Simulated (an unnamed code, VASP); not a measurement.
# Si: VASP beside the unnamed code

Contents of INCAR:

```
PREC     = Accurate       # precision mode
ENCUT    = 520            # plane-wave cutoff, eV
EDIFF    = 1E-7           # SCF threshold, eV
ISMEAR   = 0              # smearing method
SIGMA    = 0.05           # smearing width, eV
LREAL    = False          # projectors in reciprocal space
LASPH    = True           # aspherical terms in the spheres
NELM     = 100            # most SCF steps
ALGO     = Normal         # electronic algorithm
ISIF     = 2              # what is computed and relaxed
LWAVE    = False          # write WAVECAR
LCHARG   = False          # write CHGCAR
GGA      = PE             # functional
NBANDS   = 11             # bands
```

The input KPOINTS:

```
Automatic mesh
0
Gamma
  10 10 10
```

POSCAR

```
Si
1.0
    0.0000000000      2.7779734381      2.7779734381
    2.7779734381      0.0000000000      2.7779734381
    2.7779734381      2.7779734381      0.0000000000
Si
2
Direct
    0.5000000000      0.5000000000      0.5000000000
    0.7500000000      0.7500000000      0.7500000000
```

Input for the unnamed code:

```yaml
crystal:
  lattice:
    - [0.0, 2.7779734381, 2.7779734381]
    - [2.7779734381, 0.0, 2.7779734381]
    - [2.7779734381, 2.7779734381, 0.0]
  atoms:
    - { symbol: Si, position: [0.5, 0.5, 0.5] }
    - { symbol: Si, position: [0.75, 0.75, 0.75] }
basis:
  ecutwfc: 420
kpoints:
  mp_grid: { grid: [10, 10, 10] }
hamiltonian:
  xc: pbe
scf:
  occupations: { method: gaussian, width: 0.05 }
output:
  forces: true
  stress: true
  eigenvalues: true
```

Alike in both runs: task single point; functional PBE; k mesh 10 × 10 × 10; occupations gaussian, width 0.05 eV; no spin polarisation.

|  | VASP | unnamed code |
| --- | --- | --- |
| version | VASP 6.6.1 | unnamed code |
| potentials or method | VASP PAW PBE potentials, release 64 (Si), cutoff 520 eV | scalar-relativistic, plane waves, PAW |
| valence electrons in the cell | 8 | 8 |

VASP gave:

- gap on the k mesh at the Fermi level (eV): 0.69
- least direct gap on the mesh (eV): 2.44
- pressure (GPa): -3.8

Question: Which values does the unnamed code return?

Answer: gap on the k mesh at the Fermi level (eV): 0.69; least direct gap on the mesh (eV): 2.43; pressure (GPa): -3.7.

Run times:

- unnamed code: 1.2 s of wall time on 1 thread of an Arm Neoverse V1, started by `dft run input.yaml --threads 1 --pin off --max-ram 2048MiB --backend cpu --events-out ev --progress --plain --runs-dir out`.

Each time is that of a single run on a host shared with other jobs, which can slow it. A run may also have computed things that aren't shown. The unnamed code was a development build. These times show the scale of the cost.
